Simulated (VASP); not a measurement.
# TiRe (R3m) in VASP: further runs

Runs on TiRe. Level: r2SCAN. Tasks: single point.

Program: VASP 6.6.1. These are calculated values, not measurements. Logs are shortened: lines on timing, memory, paths and dates and some standing lists are left out, and cuts for length are marked.

## (1) The cell of the first run

It takes space group R3m (No. 160, trigonal). Conventional cell: a = 4.410 Å, b = 4.410 Å, c = 5.401 Å, α = 90.00°, β = 90.00°, γ = 120.00°. Within 3.2 Å of Ti (site symmetry 3m) lie 8 Re at 2.44 to 2.96 Å and 6 Ti at 3.12 Å. Within 3.2 Å of Re (site symmetry 3m) lie 8 Ti at 2.44 to 2.96 Å and 6 Re at 3.12 Å.

## (2) Single point, r2SCAN

Input file POSCAR:

```
TiRe
1.0
    3.1180000000      0.0000000000      0.0000000000
    0.0000000000      3.1180000000      0.0000000000
    0.0000000000      0.0000000000      3.1180000000
Ti Re
1 1
Direct
    0.5000000000      0.5000000000      0.5000000000
   -0.0486063007     -0.0486063007     -0.0486063007
```

Input file INCAR.step1:

```
  PREC = Accurate
  ENCUT = 520
  ISMEAR = 0
  SIGMA = 0.15
  LREAL = F
  LASPH = T
  NELM = 60
  NBANDS = 16
  GGA = PE
  ALGO = Normal
  EDIFF = 1E-4
  LWAVE = T
  LCHARG = F
```

Input file INCAR.step2:

```
  PREC = Accurate
  ENCUT = 520
  EDIFF = 1E-6
  ISMEAR = 0
  SIGMA = 0.15
  LREAL = F
  LASPH = T
  NELM = 60
  ALGO = Normal
  ISIF = 2
  LWAVE = F
  LCHARG = F
  METAGGA = R2SCAN
  LMIXTAU = T
  NBANDS = 16
  ISTART = 1
```

Input file KPOINTS:

```
regular mesh
0
Gamma
  16 16 16
```

Potentials or basis: VASP PAW PBE potentials, release 64 (Ti_sv, Re).

The run is started by

```bash
$ cat potpaw_PBE.64/Ti_sv/POTCAR potpaw_PBE.64/Re/POTCAR > POTCAR
$ cp INCAR.step1 INCAR
$ mpirun -np 1 vasp_std > vasp.out
$ cp INCAR.step2 INCAR
$ mpirun -np 1 vasp_std > vasp.out
```

OUTCAR:

```text
PREC = Accurate
   ENCUT = 520
   EDIFF = 1E-6
   ISMEAR = 0
   LREAL = F
   LASPH = T
   NELM = 60
   ISIF = 2
   METAGGA = R2SCAN
   ISTART = 1

 ion  position               nearest neighbor table
   1  0.500  0.500  0.500-   2 2.44   2 2.62   2 2.62   2 2.62   2 2.80   2 2.80   2 2.80   2 2.96

   2  0.951  0.951  0.951-   1 2.44   1 2.62   1 2.62   1 2.62   1 2.80   1 2.80   1 2.80   1 2.96

  LATTYP: Found a simple cubic cell.
 ALAT       =     3.1180000000

  Lattice vectors:

 A1 = (   3.1180000000,   0.0000000000,   0.0000000000)
 A2 = (   0.0000000000,   3.1180000000,   0.0000000000)
 A3 = (   0.0000000000,   0.0000000000,   3.1180000000)

Analysis of symmetry for initial positions (statically):
=====================================================================
 Subroutine PRICEL returns:
 Original cell was already a primitive cell.

 Routine SETGRP: Setting up the symmetry group for a
 simple cubic supercell.

 Subroutine GETGRP returns: Found  6 space group operations
 (whereof  6 operations were pure point group operations)
 out of a pool of 48 trial point group operations.

The static configuration has the point symmetry C_3v.

Analysis of symmetry for dynamics (positions and initial velocities):
=====================================================================
 Subroutine PRICEL returns:
 Original cell was already a primitive cell.

 Routine SETGRP: Setting up the symmetry group for a
 simple cubic supercell.

 Subroutine GETGRP returns: Found  6 space group operations
 (whereof  6 operations were pure point group operations)
 out of a pool of 48 trial point group operations.

The dynamic configuration has the point symmetry C_3v.

 Subroutine INISYM returns: Found  6 space group operations
 (whereof  6 operations are pure point group operations),
 and found     1 'primitive' translations

----------------------------------------------------------------------------------------

                                     Primitive cell

  volume of cell :      30.3130

  direct lattice vectors                    reciprocal lattice vectors
     3.118000000  0.000000000  0.000000000     0.320718409  0.000000000  0.000000000
     0.000000000  3.118000000  0.000000000     0.000000000  0.320718409  0.000000000
     0.000000000  0.000000000  3.118000000     0.000000000  0.000000000  0.320718409

  length of vectors
     3.118000000  3.118000000  3.118000000     0.320718409  0.320718409  0.320718409

  position of ions in fractional coordinates (direct lattice)
     0.500000000  0.500000000  0.500000000
     0.951393699  0.951393699  0.951393699

  ion indices of the primitive-cell ions
   primitive index   ion index
                 1           1
                 2           2

----------------------------------------------------------------------------------------

 KPOINTS: regular mesh

Automatic generation of k-mesh.
 Grid dimensions read from file:
 generate k-points for:   16   16   16

 Generating k-lattice:

  Cartesian coordinates                     Fractional coordinates (reciprocal lattice)
     0.020044901  0.000000000  0.000000000     0.062500000  0.000000000  0.000000000
     0.000000000  0.020044901  0.000000000     0.000000000  0.062500000  0.000000000
     0.000000000  0.000000000  0.020044901     0.000000000  0.000000000  0.062500000

  Length of vectors
     0.020044901  0.020044901  0.020044901

  Shift w.r.t. Gamma in fractional coordinates (k-lattice)
     0.000000000  0.000000000  0.000000000

 Subroutine IBZKPT returns following result:
 ===========================================

 Found    417 irreducible k-points:

 Following reciprocal coordinates:
            Coordinates               Weight
  0.000000  0.000000  0.000000      1.000000
  0.062500  0.000000  0.000000      6.000000
  0.125000  0.000000  0.000000      6.000000
  0.187500  0.000000  0.000000      6.000000
  0.250000  0.000000  0.000000      6.000000
  0.312500  0.000000  0.000000      6.000000
[... 16 lines left out ...]
 -0.062500  0.437500  0.000000     12.000000
  0.500000  0.062500  0.000000     12.000000
 [... further k-points ...]
   k-points           NKPTS =    417   k-points in BZ     NKDIM =    417   number of bands    NBANDS=     16
   number of dos      NEDOS =    301   number of ions     NIONS =      2
   total plane-waves  NPLWV =  13824
   dimension x,y,z NGX =    24 NGY =   24 NGZ =   24
   dimension x,y,z NGXF=    48 NGYF=   48 NGZF=   48
   ions per type =               1   1
   NGX,Y,Z   is equivalent  to a cutoff of  12.80, 12.80, 12.80 a.u.
   NGXF,Y,Z  is equivalent  to a cutoff of  25.59, 25.59, 25.59 a.u.
 SYSTEM =  unknown system
   PREC   = accura    normal or accurate (medium, high low for compatibility)
   ISTART =      1    job   : 0-new  1-cont  2-samecut
   ICHARG =      0    charge: 1-file 2-atom 10-const
   ISPIN  =      1    spin polarized calculation?
   LNONCOLLINEAR =      F non collinear calculations
   LSORBIT =      F    spin-orbit coupling
   LASPH  =      T    aspherical Exc in radial PAW
   ENCUT  =  520.0 eV  38.22 Ry    6.18 a.u.   5.80  5.80  5.80*2*pi/ulx,y,z
   NELM   =     60;   NELMIN=  2; NELMDL=  0     # of ELM steps
   EDIFF  = 0.1E-05   stopping-criterion for ELM
   LREAL  =      F    real-space projection
[... 7 lines left out ...]
   TEBEG  =    0.0;   TEEND  =   0.0 temperature during run
   PSTRESS=    0.0 pullay stress
   NELECT =      19.0000    total number of electrons
   NUPDOWN=      -1.0000    fix difference up-down
   EMIN   =  10.00;   EMAX   =-10.00  energy-range for DOS
   EFERMI =   0.00;   METHOD = LEGACY
   ISMEAR =     0;   SIGMA  =   0.15  broadening in eV -4-tet -1-fermi 0-gaus
   EFERMI_NEDOS =   21; number of points for ismear=-14 and -15
   IALGO  =     38    algorithm
   IMIX   =      4    mixing-type and parameters
     AMIX     =   0.40;   BMIX     =  1.00
     AMIX_MAG =   1.60;   BMIX_MAG =  1.00
  volume/ion in A,a.u.               =      15.16       102.28
  Fermi-wavevector in a.u.,A,eV,Ry     =   1.401038  2.647578 26.706978  1.962908
  Thomas-Fermi vector in A             =   2.523939
   LORBIT       =      0    0 simple, 1 ext, 2 COOP (PROOUT), +10 PAW based schemes
   METAGGA = R2SCAN    functional components
   LHFCALC =     F    Hartree Fock is set to
   AEXX    =    0.0000 exact exchange contribution
   IVDW    =     0    specifies the selected vdW correction
   LEPSILON=     F    determine dielectric tensor
   LRPA    =     F    only Hartree local field effects (RPA)
 non-spin polarized calculation
 Gauss-broadening in eV      SIGMA  =   0.15
  energy-cutoff  :      520.00
  volume of cell :       30.31
 maximum number of plane-waves:       840
   NGX = 11   NGY = 11   NGZ = 11

 number of electron      18.9999997 magnetization

 Free energy of the ion-electron system (eV)
  ---------------------------------------------------
  ext. energy  EPLUGINS =         0.00000000
  ---------------------------------------------------
  free energy    TOTEN  =       -65.95087812 eV

  energy without entropy =      -65.92761361  energy(sigma->0) =      -65.93924587

 E-fermi :   8.0024     XC(G=0): -13.9497

 val. band max:        7.9967700386   @ k =   0.3125   0.1875   0.0000
 cond. band min:       8.0034379853   @ k =  -0.4375   0.5000   0.2500
 fundamental gap:      0.0066679467
 Fermi energy:         8.0024454251

 k-point     1 :       0.0000    0.0000    0.0000
  band No.  band energies     occupation
      1     -50.3380      2.00000
      2     -25.4818      2.00000
      3     -25.4769      2.00000
      4     -25.4769      2.00000
      5       0.0469      2.00000
      6       3.7638      2.00000
[... 8 lines left out ...]
     15      13.2997      0.00000
     16      18.2772      0.00000

 k-point     2 :       0.0625    0.0000    0.0000
  band No.  band energies     occupation
      1     -50.3371      2.00000
      2     -25.4882      2.00000
      3     -25.4794      2.00000
      4     -25.4766      2.00000
      5       0.1352      2.00000
      6       3.8009      2.00000
[... 8 lines left out ...]
     15      13.1556      0.00000
     16      18.0117      0.00000

 k-point     3 :       0.1250    0.0000    0.0000
  band No.  band energies     occupation
      1     -50.3344      2.00000
      2     -25.5132      2.00000
      3     -25.4795      2.00000
      4     -25.4757      2.00000
      5       0.3944      2.00000
      6       3.9107      2.00000
[... 8 lines left out ...]
     15      12.8885      0.00000
     16      17.1969      0.00000

 k-point     4 :       0.1875    0.0000    0.0000
  band No.  band energies     occupation
      1     -50.3305      2.00000
      2     -25.5510      2.00000
      3     -25.4791      2.00000
      4     -25.4744      2.00000
      5       0.8071      2.00000
      6       4.0882      2.00000
[... 8 lines left out ...]
     15      12.6468      0.00000
     16      16.1599      0.00000
[... 324 lines left out ...]
 k-point    22 :       0.4375    0.0625    0.0000
  band No.  band energies     occupation
      1     -50.3139      2.00000
      2     -25.6996      2.00000
      3     -25.4819      2.00000
      4     -25.4707      2.00000
      5       3.1029      2.00000
      6       5.1635      2.00000
[... 8 lines left out ...]
     15      11.7950      0.00000
     16      13.2782      0.00000

 k-point    23 :      -0.0625    0.4375    0.0000
  band No.  band energies     occupation
      1     -50.3139      2.00000
      2     -25.6994      2.00000
      3     -25.4819      2.00000
      4     -25.4707      2.00000
      5       3.1083      2.00000
      6       5.1387      2.00000
[... 8 lines left out ...]
     15      11.8833      0.00000
     16      13.2145      0.00000

 k-point    24 :       0.5000    0.0625    0.0000
  band No.  band energies     occupation
      1     -50.3130      2.00000
      2     -25.7081      2.00000
      3     -25.4817      2.00000
      4     -25.4704      2.00000
      5       3.3042      2.00000
      6       5.2218      2.00000
[... 8 lines left out ...]
     15      11.7464      0.00000
     16      13.1382      0.00000

 [... further k-points ...]

------------------------ aborting loop because EDIFF is reached ----------------------------------------

  FORCE on cell =-STRESS in cart. coord.  units (eV):
  Direction    XX          YY          ZZ          XY          YZ          ZX
  --------------------------------------------------------------------------------------
  -------------------------------------------------------------------------------------
  Total        0.5348854      0.5348854      0.5348854      0.1246000      0.1246000      0.1246000
  in kB       28.2711166     28.2711166     28.2711166      6.5856759      6.5856759      6.5856759
  external PRESSURE =      28.2711166 kB  Pullay stress =       0.0000000 kB

 VOLUME and BASIS-vectors are now :
 -----------------------------------------------------------------------------
  energy-cutoff  :      520.00
  volume of cell :       30.31
      direct lattice vectors                 reciprocal lattice vectors
     3.118000000  0.000000000  0.000000000     0.320718409  0.000000000  0.000000000
     0.000000000  3.118000000  0.000000000     0.000000000  0.320718409  0.000000000
     0.000000000  0.000000000  3.118000000     0.000000000  0.000000000  0.320718409

 POSITION                                       TOTAL-FORCE (eV/Angst)
 -----------------------------------------------------------------------------------
      1.55900      1.55900      1.55900        -1.521313     -1.521313     -1.521313
      2.96645      2.96645      2.96645         1.521313      1.521313      1.521313
 -----------------------------------------------------------------------------------
    total drift:                                0.000164      0.000164      0.000165

  FREE ENERGIE OF THE ION-ELECTRON SYSTEM (eV)
  ---------------------------------------------------
  free  energy   TOTEN  =       -65.9508781218 eV

  energy  without entropy=      -65.9276136133  energy(sigma->0) =      -65.93924587
```

Run time: 8.1 min. Hardware: 1 thread of Intel Xeon Platinum 8488C (Sapphire Rapids), shared host; peak memory 0.33 GiB.

Results:

- Free energy: -65.9509 eV
- Pressure: 2.8 GPa
- Largest force: 2.635 eV/Å
- Band gap on the k mesh: zero (an odd number of electrons rules out a gap without spin polarisation)

Forces on the atoms (eV/Å):
```
Ti  -1.521 -1.521 -1.521
Re   1.521  1.521  1.521
```

Caveat: the cell differs from its parent crystal (all Re atoms moved +0.263 Å, as atom 2 towards its neighbour atom 1 (Ti) at 2.700 Å); the PAW data sets were made with another functional, which shifts forces and pressure a little; spin-orbit coupling is left out, which moves the levels of the heavy elements.

## (3) Single point, r2SCAN

POSCAR, as its differences from that of step 2:

```diff
@@ -9,2 +9,2 @@
     0.5000000000      0.5000000000      0.5000000000
-   -0.0486063007     -0.0486063007     -0.0486063007
+   -0.0347187862     -0.0347187862     -0.0347187862
```

Input file INCAR.step1:

```
PREC = Accurate
ENCUT = 520
ISMEAR = 0
SIGMA = 0.15
LREAL = F
LASPH = T
NELM = 80
NBANDS = 16
GGA = PE
ALGO = Normal
EDIFF = 1E-4
LWAVE = T
LCHARG = F
```

Input file INCAR.step2:

```
PREC = Accurate
ENCUT = 520
EDIFF = 1E-6
ISMEAR = 0
SIGMA = 0.15
LREAL = F
LASPH = T
NELM = 80
ALGO = Normal
ISIF = 2
LWAVE = F
LCHARG = F
METAGGA = R2SCAN
LMIXTAU = T
NBANDS = 16
ISTART = 1
```

KPOINTS is that of step 2.

Potentials or basis: VASP PAW PBE potentials, release 64 (Ti_sv, Re).

The run is started by

```bash
$ cat potpaw_PBE.64/Ti_sv/POTCAR potpaw_PBE.64/Re/POTCAR > POTCAR
$ cp INCAR.step1 INCAR
$ mpirun -np 1 vasp_std > vasp.out
$ cp INCAR.step2 INCAR
$ mpirun -np 1 vasp_std > vasp.out
```

Run time: 8.9 min. Hardware: 1 thread of Intel Xeon Platinum 8488C (Sapphire Rapids), shared host; peak memory 0.33 GiB.

The run converged. Its results:

```
Free energy            : -66.1220 eV
Pressure               : 0.1 GPa
Largest force          : 1.920 eV/Å
Band gap on the k mesh : zero (an odd number of electrons rules out a gap without spin polarisation)
```

Forces on the atoms (eV/Å):
```
Ti  -1.108 -1.108 -1.108
Re   1.108  1.108  1.108
```

Stress tensor (GPa, compression positive):
```
0.07 0.12 0.12
0.12 0.07 0.12
0.12 0.12 0.07
```

Levels at points of the mesh, in eV from the Fermi level:
| k point | band 8 | band 9 | band 10 | band 11 | band 12 | band 13 |
| --- | --- | --- | --- | --- | --- | --- |
| (0.00, 0.00, 0.00) | -0.12 | 0.12 | 0.12 | 3.13 | 3.13 | 4.80 |
| (0.50, 0.00, 0.00) | -0.83 | -0.35 | 0.84 | 0.88 | 1.82 | 2.18 |
| (0.50, 0.50, 0.00) | -1.96 | 1.43 | 1.59 | 2.81 | 3.23 | 3.55 |
| (0.50, 0.50, 0.50) | -0.64 | -0.64 | -0.57 | 3.38 | 3.38 | 4.13 |

Caveat: the cell differs from its parent crystal (all Re atoms moved +0.188 Å, as atom 2 towards its neighbour atom 1 (Ti) at 2.700 Å); the PAW data sets were made with another functional, which shifts forces and pressure a little; spin-orbit coupling is left out, which moves the levels of the heavy elements.
